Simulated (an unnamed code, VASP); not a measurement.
## GdAgGe: VASP beside the unnamed code

Wanted: the spread between two codes on one cell, functional and k mesh.

Method: plane waves, with VASP 6.6.1 beside it; single point at PBE, DFT+U, in the unnamed code.

## 1. Starting point

Symmetry: P-62m, No. 189, hexagonal system. Conventional cell: a = 7.165 Å, b = 7.165 Å, c = 4.234 Å, α = 90.00°, β = 90.00°, γ = 120.00°. Nearest to Gd lie 5 Ge at 2.99 to 3.02 Å and 2 Ag at 3.20 Å. Ag has 4 Ge at 2.74 to 2.77 Å and 2 Ag at 3.09 Å and 2 Gd at 3.20 Å nearest. Nearest to Ge lie 3 Ag at 2.74 Å and 6 Gd at 3.02 Å. Nearest to Ge lie 6 Ag at 2.77 Å and 3 Gd at 2.99 Å. Farther neighbours are not listed.

As a file:

```
Gd Ag Ge
1.0
     7.16540    0.00000    0.00000
    -3.58270    6.20542    0.00000
     0.00000    0.00000    4.23410
Gd Ag Ge
3 3 3
Direct
  0.41674 0.00000 0.00000
  0.58326 0.58326 0.00000
  0.00000 0.41674 0.00000
  0.75131 0.00000 0.50000
  0.24869 0.24869 0.50000
  0.00000 0.75131 0.50000
  0.66667 0.33333 0.50000
  0.33333 0.66667 0.50000
  0.00000 0.00000 0.00000
```

## 2. VASP: single point, PBE, DFT+U

With cell and atoms fixed, the geometry can't cause a difference; cores, projectors, grids and the points listed under the comparison can.

Lines of VASP's logs that name or quote its potential files are left out.

Contents of INCAR:

```
SYSTEM = GdAgGe
PREC = Normal
ENCUT = 420
EDIFF = 1E-06
NELM = 150
ISMEAR = -1
SIGMA = 0.05
LREAL = .FALSE.
ALGO = Normal
GGA = PE
NBANDS = 79
ISPIN = 2
MAGMOM = 7 7 7 0 0 0 0 0 0
LDAU = .TRUE.
LDAUTYPE = 2
LDAUL = 3 -1 -1
LDAUU = 6 0 0
LDAUJ = 0 0 0
LDAUPRINT = 1
LASPH = .TRUE.
LMAXMIX = 6
AMIX = 0.2
BMIX = 1E-04
AMIX_MAG = 0.8
BMIX_MAG = 1E-04
LORBIT = 11
LWAVE = .FALSE.
LCHARG = .TRUE.
KPAR = 4
```

Contents of POSCAR:

```
GdAgGe
1.0
    7.1654000000      0.0000000000      0.0000000000
   -3.5827000000      6.2054184283      0.0000000000
    0.0000000000      0.0000000000      4.2341000000
Gd Ag Ge
3 3 3
Direct
    0.4167400000      0.0000000000      0.0000000000
    0.5832600000      0.5832600000      0.0000000000
    0.0000000000      0.4167400000      0.0000000000
    0.7513100000      0.0000000000      0.5000000000
    0.2486900000      0.2486900000      0.5000000000
    0.0000000000      0.7513100000      0.5000000000
    0.6666666667      0.3333333333      0.5000000000
    0.3333333333      0.6666666667      0.5000000000
    0.0000000000      0.0000000000      0.0000000000
```

Contents of KPOINTS:

```
Automatic mesh
0
Gamma
8 8 10
0 0 0
```

Potentials, in the order of the species: Gd, Ag and Ge_d (PBE family, release 64).

The run is started by

```sh
$ mpirun -np 4 vasp_std
```

Numbers of over 12 decimals in the logs are rounded to 6 here.

The log of the run:

```text
[banner, memory and clock lines left out]
running    4 mpi-ranks, on    1 nodes
 distrk:  each k-point on    1 cores,    4 groups
 distr:  one band on    1 cores,    1 groups

 POSCAR found type information on POSCAR GdAgGe
 POSCAR found :  3 types and       9 ions
 LDA part: xc-table for (Slater+PW92), standard interpolation
 POSCAR, INCAR and KPOINTS ok, starting setup
 FFT: planning ... GRIDC
 FFT: planning ... GRID_SOFT
 FFT: planning ... GRID
 WAVECAR not read
 entering main loop
       N       E                     dE             d eps       ncg     rms          rms(c)
DAV:   1     0.157286934421E+04    0.15729E+04   -0.38241E+04 30139   0.636E+03
DAV:   2     0.447129014701E+03   -0.11257E+04   -0.10508E+04 29163   0.155E+03
DAV:   3     0.479288151842E+02   -0.39920E+03   -0.34641E+03 25078   0.356E+02
DAV:   4    -0.319053880947E+02   -0.79834E+02   -0.77045E+02 30515   0.169E+02
DAV:   5    -0.443873163534E+02   -0.12482E+02   -0.12349E+02 36353   0.669E+01    0.144E+02
DAV:   6    -0.589523290958E+02   -0.14565E+02   -0.30194E+01 34960   0.116E+02    0.174E+02
DAV:   7    -0.594639918563E+02   -0.51166E+00   -0.15613E+01 37192   0.255E+01    0.725E+01
DAV:   8    -0.614038993402E+02   -0.19399E+01   -0.86455E+00 31968   0.520E+01    0.786E+01
DAV:   9    -0.614873989996E+02   -0.83500E-01   -0.31804E+00 33688   0.148E+01    0.114E+02
DAV:  10    -0.615836526880E+02   -0.96254E-01   -0.76501E-01 36424   0.517E+00    0.141E+02
DAV:  11    -0.615832787189E+02    0.37397E-03   -0.11932E-01 35840   0.300E+00    0.158E+02
DAV:  12    -0.616146045371E+02   -0.31326E-01   -0.34248E-01 32696   0.432E+00    0.672E+01
DAV:  13    -0.616220189523E+02   -0.74144E-02   -0.38433E-01 31057   0.122E+01    0.581E+01
DAV:  14    -0.615471194186E+02    0.74900E-01   -0.32262E-01 34776   0.714E+00    0.460E+01
DAV:  15    -0.615166901095E+02    0.30429E-01   -0.22092E-01 32184   0.257E+00    0.375E+00
DAV:  16    -0.615186569796E+02   -0.19669E-02   -0.28951E-02 34544   0.126E+00    0.745E+00
DAV:  17    -0.615183802869E+02    0.27669E-03   -0.42246E-03 33864   0.679E-01    0.636E+00
DAV:  18    -0.615182324295E+02    0.14786E-03   -0.30728E-03 33896   0.467E-01    0.253E+00
DAV:  19    -0.615182513938E+02   -0.18964E-04   -0.98945E-04 35456   0.300E-01    0.404E-01
DAV:  20    -0.615182571876E+02   -0.57938E-05   -0.24576E-04 35408   0.120E-01    0.188E-01
DAV:  21    -0.615182530625E+02    0.41251E-05   -0.97716E-05 32856   0.915E-02    0.121E-01
DAV:  22    -0.615182584666E+02   -0.54041E-05   -0.38536E-05 30584   0.493E-02    0.651E-02
DAV:  23    -0.615182593340E+02   -0.86736E-06   -0.19305E-05 28080   0.468E-02    0.331E-02
DAV:  24    -0.615182597267E+02   -0.39270E-06   -0.88391E-06 23832   0.212E-02
   1 F= -.61518260E+02 E0= -.61513083E+02  d E =-.103528E-01  mag=    21.1702
```

OUTCAR, selected parts (step 2):

```text
ion  position               nearest neighbor table
   1  0.417  0.000  0.000-   9 2.99   8 3.02   8 3.02   7 3.02   7 3.02   4 3.20   4 3.20   6 3.35
                             6 3.35   5 3.35   5 3.35
   2  0.583  0.583  0.000-   9 2.99   8 3.02   8 3.02   7 3.02   7 3.02   5 3.20   5 3.20   6 3.35
                             6 3.35   4 3.35   4 3.35
   3  0.000  0.417  0.000-   9 2.99   7 3.02   7 3.02   8 3.02   8 3.02   6 3.20   6 3.20   5 3.35
                             5 3.35   4 3.35   4 3.35
   4  0.751  0.000  0.500-   7 2.74   8 2.74   9 2.77   9 2.77   5 3.09   6 3.09   1 3.20   1 3.20
                             3 3.35   2 3.35   3 3.35   2 3.35
   5  0.249  0.249  0.500-   7 2.74   8 2.74   9 2.77   9 2.77   4 3.09   6 3.09   2 3.20   2 3.20
                             3 3.35   3 3.35   1 3.35   1 3.35
   6  0.000  0.751  0.500-   8 2.74   7 2.74   9 2.77   9 2.77   4 3.09   5 3.09   3 3.20   3 3.20
                             2 3.35   2 3.35   1 3.35   1 3.35
   7  0.667  0.333  0.500-   4 2.74   6 2.74   5 2.74   3 3.02   3 3.02   1 3.02   1 3.02   2 3.02
                             2 3.02
   8  0.333  0.667  0.500-   6 2.74   4 2.74   5 2.74   1 3.02   1 3.02   3 3.02   3 3.02   2 3.02
                             2 3.02
   9  0.000  0.000  0.000-   4 2.77   4 2.77   6 2.77   5 2.77   5 2.77   6 2.77   1 2.99   2 2.99
                             3 2.99

  LATTYP: Found a hexagonal cell.
 ALAT       =     7.1654000000
 C/A-ratio  =     0.5909090909

 Subroutine GETGRP returns: Found 12 space group operations
 (whereof 12 operations were pure point group operations)

The static configuration has the point symmetry D_3h.

 Found     60 irreducible k-points:

   k-points           NKPTS =     60   k-points in BZ     NKDIM =     60   number of bands    NBANDS=     79

   dimension x,y,z NGX =    36 NGY =   36 NGZ =   24
   dimension x,y,z NGXF=    72 NGYF=   72 NGZF=   48

   ENCUT  =  420.0 eV  30.87 Ry    5.56 a.u.  11.97 11.97  7.08*2*pi/ulx,y,z

   NELECT =     129.0000    total number of electrons

 k-points in reciprocal lattice and weights: Automatic mesh
   0.00000000  0.00000000  0.00000000       0.002
   0.12500000  0.00000000  0.00000000       0.009
   0.25000000  0.00000000  0.00000000       0.009
   0.37500000 -0.00000000  0.00000000       0.009
   0.50000000  0.00000000  0.00000000       0.005
   0.12500000  0.12500000  0.00000000       0.009
   0.25000000  0.12500000  0.00000000       0.019
   0.37500000  0.12500000  0.00000000       0.019
   0.25000000  0.25000000  0.00000000       0.009
[...]
o =  0.9907  v = -0.0000 -0.2953  0.0000  0.9401 -0.0000 -0.1705  0.0000  0.0000  0.0000  0.0000  0.0000  0.0000  0.0000  0.0000      0.0000  0.0000  0.0000  0.0000  0.0000  0.0000  0.0000  0.0000  0.0000  0.0000  0.0000  0.0000  0.0000  0.0000
  o =  0.9909  v =  0.0000  0.5000 -0.0000 -0.0000  0.0000 -0.8660 -0.0000  0.0000  0.0000  0.0000  0.0000  0.0000  0.0000  0.0000      0.0000  0.0000  0.0000  0.0000  0.0000  0.0000  0.0000  0.0000  0.0000  0.0000  0.0000  0.0000  0.0000  0.0000

 average (electrostatic) potential at core
       1 -40.0724       2 -40.0724       3 -40.0724       4 -73.6201       5 -73.6201
       6 -73.6201       7 -72.4023       8 -72.4023       9 -72.6986

 E-fermi :   6.0987

 spin component 1
 k-point     1 :       0.0000    0.0000    0.0000
  band No.  band energies     occupation
    ...
     71       4.6399      1.00000
     72       5.3687      1.00000
     73       5.7402      0.99923
     74       6.0414      0.75886
     75       6.0414      0.75877
     76       6.5810      0.00006
     77       6.5811      0.00006
     78       7.0041      0.00000
     79       7.0400      0.00000

 k-point     2 :       0.1250    0.0000    0.0000
  band No.  band energies     occupation
    ...
     71       4.6360      1.00000
     72       5.2577      1.00000
     73       5.6756      0.99979
     74       5.7348      0.99931
     75       5.9670      0.93310
     76       6.5750      0.00007
     77       6.6229      0.00003
     78       6.6262      0.00003
     79       7.1537      0.00000

 k-point     3 :       0.2500    0.0000    0.0000
  band No.  band energies     occupation
    ...
     71       4.6432      1.00000
     72       4.7868      1.00000
     73       5.5270      0.99999
     74       5.5749      0.99997
     75       5.8396      0.99442
     76       6.1521      0.25600
     77       6.5547      0.00011
     78       6.6397      0.00002
     79       7.4592      0.00000

 k-point     4 :       0.3750   -0.0000    0.0000
  band No.  band energies     occupation
    ...
     72       5.0683      1.00000
     73       5.3856      1.00000
     74       5.4336      1.00000
     75       5.8025      0.99734
     76       5.8118      0.99679
     77       6.3850      0.00325
     78       6.6317      0.00002
     79       7.8872      0.00000

 k-point     5 :       0.5000    0.0000    0.0000
  band No.  band energies     occupation
    ...
     73       5.3265      1.00000
     74       5.4076      1.00000
     75       5.6668      0.99982
     76       6.0205      0.82702
     77       6.0637      0.66816
     78       6.6411      0.00002
     79       8.3518      0.00000

 k-point     6 :       0.1250    0.1250    0.0000
  band No.  band energies     occupation
    ...
     71       4.6399      1.00000
     72       4.9229      1.00000
     73       5.5667      0.99998
     74       5.6269      0.99992
     75       5.8544      0.99251
     76       6.2692      0.03198
     77       6.6013      0.00004
     78       6.6063      0.00004
     79       7.3621      0.00000

  Total        2.3670511      2.3670511      2.3770512      0.0000000      0.0000000     -0.0000000
  in kB       20.1439946     20.1439946     20.2290969      0.0000000      0.0000000     -0.0000000
  external PRESSURE =      20.1723620 kB  Pullay stress =       0.0000000 kB

  energy-cutoff  :      420.00
  volume of cell :      188.27
      direct lattice vectors                 reciprocal lattice vectors
     7.165400000  0.000000000  0.000000000     0.139559550  0.080574744  0.000000000
    -3.582700000  6.205418428  0.000000000     0.000000000  0.161149488  0.000000000
     0.000000000  0.000000000  4.234100000     0.000000000  0.000000000  0.236177700

 POSITION                                       TOTAL-FORCE (eV/Angst)
 -----------------------------------------------------------------------------------
      2.98611      0.00000      0.00000        -0.011198     -0.000000     -0.000000
      2.08965      3.61937      0.00000         0.005599      0.009698     -0.000000
     -1.49305      2.58605      0.00000         0.005599     -0.009698      0.000000
      5.38344      0.00000      2.11705        -0.026742     -0.000000      0.000000
      0.89098      1.54323      2.11705         0.013371      0.023159      0.000000
     -2.69172      4.66219      2.11705         0.013371     -0.023159      0.000000
      3.58270      2.06847      2.11705         0.000000     -0.000000      0.000000
     -0.00000      4.13695      2.11705         0.000000     -0.000000      0.000000
      0.00000      0.00000      0.00000         0.000000     -0.000000      0.000000
 -----------------------------------------------------------------------------------
    total drift:                                0.000066      0.000115     -0.000001

  FREE ENERGIE OF THE ION-ELECTRON SYSTEM (eV)
  ---------------------------------------------------
  free  energy   TOTEN  =       -61.5182597267 eV

  energy  without entropy=      -61.5079068934  energy(sigma->0) =      -61.51308331

 total charge
# of ion       s       p       d       f       tot
--------------------------------------------------
    1        2.034   5.614   0.571   6.948  15.168
    2        2.034   5.614   0.571   6.948  15.168
    3        2.034   5.614   0.571   6.948  15.168
    4        0.440   0.380   9.093   0.000   9.913
    5        0.440   0.380   9.093   0.000   9.913
    6        0.440   0.380   9.093   0.000   9.913
    7        1.125   1.303   9.993   0.000  12.421
    8        1.125   1.303   9.993   0.000  12.421
    9        1.130   1.219  10.003   0.000  12.352
--------------------------------------------------
tot         10.805  21.807  58.980  20.845 112.438

 magnetization (x)
# of ion       s       p       d       f       tot
--------------------------------------------------
    1       -0.005  -0.086   0.081   6.908   6.897
    2       -0.005  -0.086   0.081   6.908   6.897
    3       -0.005  -0.086   0.081   6.908   6.897
    4       -0.007  -0.003  -0.014   0.000  -0.025
    5       -0.007  -0.003  -0.014   0.000  -0.025
    6       -0.007  -0.003  -0.014   0.000  -0.025
    7       -0.012  -0.053   0.003   0.000  -0.063
    8       -0.012  -0.053   0.003   0.000  -0.063
    9       -0.009  -0.032   0.001   0.000  -0.040
--------------------------------------------------
tot         -0.069  -0.407   0.206  20.723  20.452

[... 6 further parts left out ...]
```

The run ends at a pressure of 2.02 GPa, with forces up to 0.027 eV/Å.

[end of part 1 of 2]

[Lines on the potential files, build, host, timing and source positions are cut from VASP's logs without a mark.]

[Logs are printed without paths, hosts, clocks, repeated set-up lines and the standing remarks that a program may print on its own settings, such as how far it seeks lower states.]

[Hosts, paths, dates, database ids (printed as entryN), source tags and the programs' standing remarks are cut or masked in the printed files.]
